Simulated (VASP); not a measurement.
# Lattice of CaCo2As2 across functionals and dispersion corrections, part 6 of 7

Which functional gives the lattice of CaCo2As2 as experiment finds it, and is a dearer one worth its cost? The start is a computed cell from the Materials Project.

VASP 6.6.1, plane waves and PAW; the level of theory is named at each step.

Still holding for the runs below: The magnetic order is the lowest of the few collinear ones that converged above; longer or canted patterns were not tried.

So far. Step 9 (Relaxation with PBEsol): It ends at 15.78 Å³/atom, -2.7 % from the start, with -0.05 GPa left. The conventional cell has a = 3.957 and c = 10.080 Å. The largest moment is 0.61 μB. Step 10 (Relaxation with r2SCAN): It ends at 16.24 Å³/atom, +0.1 % from the start, with -0.05 GPa left. The conventional cell has a = 4.010 and c = 10.098 Å. The largest moment is 0.86 μB.

## Step 11: Relaxation with r2SCAN + rVV10

This step: r2SCAN with rVV10, spin-polarised from a ferromagnetic start; plane waves and PAW (Ca_sv, Co, As) (VASP 6.6.1).

LUSE_VDW switches on a nonlocal correlation term for dispersion.

Contents of INCAR:

```
SYSTEM = CaCo2As2
PREC = Accurate
ENCUT = 520
EDIFF = 1E-06
NELM = 100
ISMEAR = -1
SIGMA = 0.05
LREAL = .FALSE.
ALGO = Normal
METAGGA = R2SCAN
LUSE_VDW = .TRUE.
IVDW_NL = 2
BPARAM = 11.95
CPARAM = 0.0093
LASPH = .TRUE.
NBANDS = 28
ISPIN = 2
MAGMOM = 0.01 0.58 0.58 0.01 0.01
LMAXMIX = 4
LORBIT = 11
LWAVE = .FALSE.
LCHARG = .FALSE.
KPAR = 8
IBRION = 2
NSW = 60
ISIF = 3
EDIFFG = -0.01
```

Contents of POSCAR:

```
CaCo2As2
1.0
   -2.0043614094      2.0043614094      5.0470084001
    2.0043614094     -2.0043614094      5.0470084001
    2.0043614094      2.0043614094     -5.0470084001
Ca Co As
1 2 2
Direct
    0.0000000000      0.0000000000      0.0000000000
    0.7500000000      0.2500000000      0.5000000000
    0.2500000000      0.7500000000      0.5000000000
    0.3634838400      0.3634838400      0.0000000000
    0.6365161600      0.6365161600      0.0000000000
```

Contents of KPOINTS:

```
Automatic mesh
0
Gamma
8 8 8
0 0 0
```

Potentials, in the order of the species: Ca_sv, Co and As (PBE family, release 64).

Command:

```bash
$ mpirun -np 8 vasp_std
```

Output:

```text
[banner, memory and clock lines left out]
running    8 mpi-ranks, on    1 nodes
[...]
[... a notice as in an earlier step ...]

|                                                                             |
|               ----> ADVICE to this user running VASP <----                  |
|                                                                             |
|     You have switched on vdW-DFT.                                           |
|     This routine was written and supplied by Jiri Klimes. We recommend      |
|     that you carefully read and cite the following publications:            |
|       J. Klimes, D.R. Bowler, A. Michelides                                 |
|          J. Phys.: Cond Matt. 22 022201 (2010)                              |
|       J. Klimes, D.R. Bowler, A. Michelides                                 |
|          Phys. Rev. B. 83, 195131 (2011)                                    |
|     and references therein.                                                 |
[...]
Total rVV10 correction in eV:      0.8666845    44.9769371
Total rVV10 correction in eV:      0.8666845    44.9769371
Total rVV10 correction in eV:      0.8666845    44.9769371
Total rVV10 correction in eV:      0.8666845    44.9769371
Total rVV10 correction in eV:      0.8666902    44.9769371
Total rVV10 correction in eV:      0.8666902    44.9769371
Total rVV10 correction in eV:      0.8666902    44.9769371
Total rVV10 correction in eV:      0.8666902    44.9769371
Total rVV10 correction in eV:      0.8666902    44.9769371
Total rVV10 correction in eV:      0.8666902    44.9769371
Total rVV10 correction in eV:      0.8666902    44.9769371
Total rVV10 correction in eV:      0.8666902    44.9769371
   1 F= -.65132598E+02 E0= -.65124193E+02  d E =-.651326E+02  mag=     1.6569
[... from here on, the cycles between the ionic steps are left out ...]
   2 F= -.65133646E+02 E0= -.65125139E+02  d E =-.104781E-02  mag=     1.6347
   3 F= -.65134271E+02 E0= -.65125803E+02  d E =-.167301E-02  mag=     1.6433
   4 F= -.65134836E+02 E0= -.65126356E+02  d E =-.564655E-03  mag=     1.6427
   5 F= -.65134956E+02 E0= -.65126468E+02  d E =-.684955E-03  mag=     1.6419
   6 F= -.65134996E+02 E0= -.65126510E+02  d E =-.724421E-03  mag=     1.6421
[...]
reached required accuracy - stopping structural energy minimisation
```

Run time: 38 min. Hardware: 8 MPI ranks of Intel Xeon Platinum 8375C at 2.90GHz (Ice Lake), shared host; peak memory 8.1 GiB.

OUTCAR, selected parts (step 11):

```text
  Total        0.0152843      0.0152843     -0.0175088      0.0000000      0.0000000      0.0000000
  in kB        0.3049570      0.3049570     -0.3493411      0.0000000      0.0000000      0.0000000
  external PRESSURE =       0.0868576 kB  Pullay stress =       0.0000000 kB

 POSITION                                       TOTAL-FORCE (eV/Angst)
 -----------------------------------------------------------------------------------
      0.00000      0.00000      0.00000         0.000000      0.000000     -0.000000
     -0.00000      1.99874      2.51255         0.000000      0.000000     -0.000000
      1.99874     -0.00000      2.51255         0.000000      0.000000     -0.000000
      0.00000      0.00000      3.66192         0.000000      0.000000     -0.001314
      0.00000      0.00000      6.38827        -0.000000     -0.000000      0.001314
 -----------------------------------------------------------------------------------
    total drift:                                0.000000     -0.000000      0.000000

  FREE ENERGIE OF THE ION-ELECTRON SYSTEM (eV)
  ---------------------------------------------------
  free  energy   TOTEN  =       -65.1349957244 eV

  energy  without entropy=      -65.1180245060  energy(sigma->0) =      -65.12651012

 magnetization (x)
# of ion       s       p       d       tot
------------------------------------------
    1       -0.001   0.000   0.005   0.004
    2        0.012  -0.002   0.839   0.848
    3        0.012  -0.002   0.839   0.848
    4        0.006   0.004  -0.007   0.002
    5        0.006   0.004  -0.007   0.002
--------------------------------------------------
tot          0.034   0.002   1.668   1.704

[... 2 parts as in an earlier step ...]

[... 2 further parts left out ...]
[key lines of the parts left out:]
E-fermi :   7.2882
```

The steps of the relaxation:

```
step  energy less that of the first step (eV)  largest force (eV/Å)  pressure (GPa)  volume (Å³)
   1                                   0.0000                0.0316           -0.85        81.10
   2                                  -0.0010                0.1246            0.63        80.10
   3                                  -0.0017                0.0896            0.05        80.48
   4                                  -0.0022                0.0403            0.01        80.38
   5                                  -0.0024                0.0225            0.01        80.26
   6                                  -0.0024                0.0013            0.01        80.30
```

```
conventional cell, symmetrised  before   after  change
                         a (Å)   4.009   3.997  -0.3 %
                         b (Å)   4.009   3.997  -0.3 %
                         c (Å)  10.094  10.050  -0.4 %
              volume (Å³/atom)   16.22   16.06  -1.0 %
```

Final coordinates:

```
Ca Co As
1.0
    -1.99874    1.99874    5.02510
     1.99874   -1.99874    5.02510
     1.99874    1.99874   -5.02510
Ca Co As
1 2 2
Cartesian
  0.0000 0.0000 0.0000
  0.0000 1.9987 2.5125
  1.9987 0.0000 2.5125
  0.0000 0.0000 3.6619
  0.0000 0.0000 6.3883
```

It ends at 16.06 Å³/atom, -1.0 % from the start, with 0.01 GPa left. The conventional cell has a = 3.997 and c = 10.050 Å. The largest moment is 0.85 μB. Against plain r2SCAN, the dispersion term moves a by -0.3 % and c by -0.5 %.

## Step 12: Relaxation with BLYP + D3(BJ)

This step: BLYP with D3(BJ), spin-polarised from a ferromagnetic start; plane waves and PAW (Ca_sv, Co, As) (VASP 6.6.1).

BLYP comes from molecular chemistry and underbinds dense solids. A dispersion term adds the long-range attraction that semilocal functionals lack. D3 with Becke-Johnson damping keeps a finite attraction at short range.

Contents of INCAR:

```
SYSTEM = CaCo2As2
PREC = Accurate
ENCUT = 520
EDIFF = 1E-06
NELM = 100
ISMEAR = -1
SIGMA = 0.05
LREAL = .FALSE.
ALGO = Normal
GGA = B5
ALDAX = 1
AGGAX = 1
AGGAC = 1
ALDAC = 0
IVDW = 12
VDW_S6 = 1
VDW_S8 = 2.6996
VDW_A1 = 0.4298
VDW_A2 = 4.2359
NBANDS = 28
ISPIN = 2
MAGMOM = 0.01 0.58 0.58 0.01 0.01
LASPH = .TRUE.
LMAXMIX = 4
LORBIT = 11
LWAVE = .FALSE.
LCHARG = .FALSE.
KPAR = 8
IBRION = 2
NSW = 60
ISIF = 3
EDIFFG = -0.01
```

POSCAR is that of step 11.

KPOINTS is that of step 11.

Command:

```bash
$ mpirun -np 8 vasp_std
```

Output:

```text
[banner, memory and clock lines left out]
running    8 mpi-ranks, on    1 nodes
[...]
[... a notice as in an earlier step ...]

 [... a notice as in an earlier step ...]

 LDA part: xc-table for (Slater(with rela. corr.)+VWN5), standard interpolation
 POSCAR, INCAR and KPOINTS ok, starting setup
[...]
entering main loop
       N       E                     dE             d eps       ncg     rms          rms(c)
DAV:   1     0.291630072234E+03    0.29163E+03   -0.16884E+04  6608   0.142E+03
DAV:   2    -0.677445195750E+01   -0.29840E+03   -0.28808E+03  6672   0.342E+02
DAV:   3    -0.249656977173E+02   -0.18191E+02   -0.17606E+02  7920   0.964E+01
DAV:   4    -0.259062806766E+02   -0.94058E+00   -0.92850E+00 11428   0.182E+01
[...]
DAV:  14    -0.240879800380E+02   -0.36848E-05   -0.15907E-05  9148   0.374E-02    0.118E-02
DAV:  15    -0.240879787804E+02    0.12576E-05   -0.27734E-06  7676   0.137E-02    0.347E-03
DAV:  16    -0.240879789172E+02   -0.13681E-06   -0.58833E-07  4156   0.557E-03
   1 F= -.29121499E+02 E0= -.29110242E+02  d E =-.291215E+02  mag=     1.3323
[... from here on, the cycles between the ionic steps are left out ...]
   2 F= -.29150995E+02 E0= -.29139600E+02  d E =-.294967E-01  mag=     1.2852
   3 F= -.29157613E+02 E0= -.29145617E+02  d E =-.361144E-01  mag=     1.2384
   4 F= -.29157992E+02 E0= -.29146115E+02  d E =-.364935E-01  mag=     1.2473
   5 F= -.29157463E+02 E0= -.29145256E+02  d E =0.529489E-03  mag=     1.2508
   6 F= -.29159382E+02 E0= -.29147355E+02  d E =-.139014E-02  mag=     1.2488
   7 F= -.29159382E+02 E0= -.29147352E+02  d E =-.138957E-02  mag=     1.2489
   8 F= -.29159327E+02 E0= -.29147270E+02  d E =-.133486E-02  mag=     1.2491
   9 F= -.29159380E+02 E0= -.29147345E+02  d E =-.138780E-02  mag=     1.2489
  10 F= -.29159453E+02 E0= -.29147386E+02  d E =-.734395E-04  mag=     1.2442
  11 F= -.29159486E+02 E0= -.29147397E+02  d E =-.106041E-03  mag=     1.2408
  12 F= -.29159499E+02 E0= -.29147366E+02  d E =-.119126E-03  mag=     1.2339
[...]
reached required accuracy - stopping structural energy minimisation
```

Elapsed: 13 min, on 8 MPI ranks; peak memory 4.8 GiB; 1.7 h of CPU time.

OUTCAR, selected parts (step 12):

```text
 Edisp (eV)   -5.17209

 Edisp (eV)   -5.17089

  Total      -0.02053    -0.02053    -0.03962     0.00000     0.00000    -0.00000
  in kB      -0.41630    -0.41630    -0.80347     0.00000     0.00000    -0.00000
  external pressure =       -0.55 kB  Pullay stress =        0.00 kB

 POSITION                                       TOTAL-FORCE (eV/Angst)
 -----------------------------------------------------------------------------------
      1.98077      1.98077     -5.03467         0.000000      0.000000     -0.000000
      0.00000      1.98077      2.51733         0.000000      0.000000     -0.000000
      1.98077      0.00000      2.51733         0.000000      0.000000      0.000000
      1.98077      1.98077     -1.32264        -0.000000     -0.000000     -0.006234
      0.00000      0.00000      6.35731         0.000000      0.000000      0.006234
 -----------------------------------------------------------------------------------
    total drift:                               -0.000000      0.000000      0.000000

  FREE ENERGIE OF THE ION-ELECTRON SYSTEM (eV)
  ---------------------------------------------------
  free  energy   TOTEN  =       -29.1594990201 eV

  energy  without entropy=      -29.1352323013  energy(sigma->0) =      -29.14736566

 magnetization (x)
# of ion       s       p       d       tot
------------------------------------------
    1       -0.001   0.001   0.009   0.009
    2        0.008  -0.001   0.596   0.603
    3        0.008  -0.001   0.596   0.603
    4        0.003   0.007  -0.003   0.007
    5        0.003   0.007  -0.003   0.007
--------------------------------------------------
tot          0.020   0.012   1.196   1.228

[... 2 parts as in an earlier step ...]

[... 2 further parts left out ...]
[key lines of the parts left out:]
E-fermi :   8.0325
```

Spin moment in the PAW sphere by atom:

```
atom  spin moment in the PAW sphere (μB)
 Ca1                               0.009
 Co2                               0.603
 Co3                               0.603
 As4                               0.007
 As5                               0.007
```

It ends at 15.80 Å³/atom, -2.6 % from the start, with -0.05 GPa left. The conventional cell has a = 3.962 and c = 10.069 Å. The largest moment is 0.60 μB.

## Step 13: Relaxation with optB88-vdW

This step: optB88-vdW, spin-polarised from a ferromagnetic start; plane waves and PAW (Ca_sv, Co, As) (VASP 6.6.1).

optB88-vdW pairs nonlocal correlation with a B88-type exchange refitted to the binding of molecular dimers.

Contents of INCAR:

```
SYSTEM = CaCo2As2
PREC = Accurate
ENCUT = 520
EDIFF = 1E-06
NELM = 100
ISMEAR = -1
SIGMA = 0.05
LREAL = .FALSE.
ALGO = Normal
GGA = BO
AGGAC = 0
LUSE_VDW = .TRUE.
PARAM1 = 0.1833333333
PARAM2 = 0.22
LASPH = .TRUE.
NBANDS = 28
ISPIN = 2
MAGMOM = 0.01 0.58 0.58 0.01 0.01
LMAXMIX = 4
LORBIT = 11
LWAVE = .FALSE.
LCHARG = .FALSE.
KPAR = 8
IBRION = 2
NSW = 60
ISIF = 3
EDIFFG = -0.01
```

POSCAR is that of step 12.

KPOINTS is that of step 12.

Command:

```bash
$ mpirun -np 8 vasp_std
```

Output:

```text
[banner, memory and clock lines left out]
running    8 mpi-ranks, on    1 nodes
[...]
[... a notice as in an earlier step ...]

 [... a notice as in an earlier step ...]

 [... a notice as in an earlier step ...]

 LDA part: xc-table for (Slater+PW92), standard interpolation
 POSCAR, INCAR and KPOINTS ok, starting setup
[...]
entering main loop
       N       E                     dE             d eps       ncg     rms          rms(c)
DAV:   1     0.296709191984E+03    0.29671E+03   -0.16879E+04  6608   0.142E+03
DAV:   2    -0.322961987612E+00   -0.29703E+03   -0.28674E+03  6676   0.341E+02
DAV:   3    -0.183548810124E+02   -0.18032E+02   -0.17460E+02  7928   0.960E+01
DAV:   4    -0.192840127110E+02   -0.92913E+00   -0.91782E+00 11444   0.181E+01
[...]
DAV:  14    -0.174945443326E+02   -0.43073E-05   -0.10686E-05  9248   0.299E-02    0.114E-02
DAV:  15    -0.174945428156E+02    0.15170E-05   -0.19744E-06  7028   0.131E-02    0.332E-03
DAV:  16    -0.174945429451E+02   -0.12948E-06   -0.78422E-07  4092   0.660E-03
   1 F= -.17494543E+02 E0= -.17483173E+02  d E =-.174945E+02  mag=     1.3061
[... from here on, the cycles between the ionic steps are left out ...]
   2 F= -.17503132E+02 E0= -.17491270E+02  d E =-.858913E-02  mag=     1.3437
   3 F= -.17514397E+02 E0= -.17502765E+02  d E =-.198543E-01  mag=     1.3264
   4 F= -.17514392E+02 E0= -.17502764E+02  d E =-.198487E-01  mag=     1.3259
   5 F= -.17516771E+02 E0= -.17505113E+02  d E =-.237984E-02  mag=     1.3023
   6 F= -.17518417E+02 E0= -.17506483E+02  d E =-.402566E-02  mag=     1.2475
   7 F= -.17518494E+02 E0= -.17506624E+02  d E =-.410258E-02  mag=     1.2568
   8 F= -.17518801E+02 E0= -.17506917E+02  d E =-.306890E-03  mag=     1.2532
   9 F= -.17518786E+02 E0= -.17506853E+02  d E =-.291949E-03  mag=     1.2478
  10 F= -.17518878E+02 E0= -.17506971E+02  d E =-.383694E-03  mag=     1.2504
  11 F= -.17518955E+02 E0= -.17507074E+02  d E =-.769103E-04  mag=     1.2449
 trial-energy change:   -0.000077  1 .order   -0.000085   -0.000235    0.000065
 step:   0.6117(harm=  0.6367)  dis= 0.00179  next Energy=   -17.518963 (dE=-0.850E-04)
 reached required accuracy - stopping structural energy minimisation
```

Run time: 35 min. Hardware: 8 MPI ranks; peak memory 8.9 GiB.

From OUTCAR (step 13):

```text
  Total        0.0065792      0.0065792     -0.0142115      0.0000000      0.0000000      0.0000000
  in kB        0.1273024      0.1273024     -0.2749824      0.0000000      0.0000000      0.0000000
  external PRESSURE =      -0.0067925 kB  Pullay stress =       0.0000000 kB

 POSITION                                       TOTAL-FORCE (eV/Angst)
 -----------------------------------------------------------------------------------
      0.00000      0.00000      0.00000         0.000000      0.000000      0.000000
     -0.00000      2.00211      2.58213         0.000000      0.000000      0.000000
      2.00211     -0.00000      2.58213         0.000000      0.000000      0.000000
      0.00000      0.00000      3.77177        -0.000000     -0.000000      0.008359
      0.00000      0.00000      6.55677         0.000000      0.000000     -0.008359
 -----------------------------------------------------------------------------------
    total drift:                                0.000000     -0.000000      0.000000

  FREE ENERGIE OF THE ION-ELECTRON SYSTEM (eV)
  ---------------------------------------------------
  free  energy   TOTEN  =       -17.5189548412 eV

  energy  without entropy=      -17.4951932718  energy(sigma->0) =      -17.50707406

 magnetization (x)
# of ion       s       p       d       tot
------------------------------------------
    1       -0.001   0.001   0.008   0.008
    2        0.009  -0.000   0.601   0.609
    3        0.009  -0.000   0.601   0.609
    4        0.003   0.006  -0.003   0.006
    5        0.003   0.006  -0.003   0.006
--------------------------------------------------
tot          0.023   0.011   1.204   1.238

[... 2 parts as in an earlier step ...]

[... 2 further parts left out ...]
[key lines of the parts left out:]
E-fermi :   6.9690
```

It ends at 16.56 Å³/atom, +2.1 % from the start, with 0.00 GPa left. The conventional cell has a = 4.004 and c = 10.329 Å. The largest moment is 0.61 μB.

(Continued in part 7 of 7.)

[Lines on the potential files, build, host, timing and source positions are cut from VASP's logs without a mark.]

[Logs are printed without paths, hosts, clocks, repeated set-up lines and the standing remarks that a program may print on its own settings, such as how far it seeks lower states.]

[Hosts, paths, dates, database ids (printed as entryN), source tags and the programs' standing remarks are cut or masked in the printed files.]

[A measured line is paired with the nearest computed mode of its activity, which favours agreement.]

[In band tables of VASP the shares of atoms and orbitals are scaled to a sum of 1 inside the atoms' spheres.]
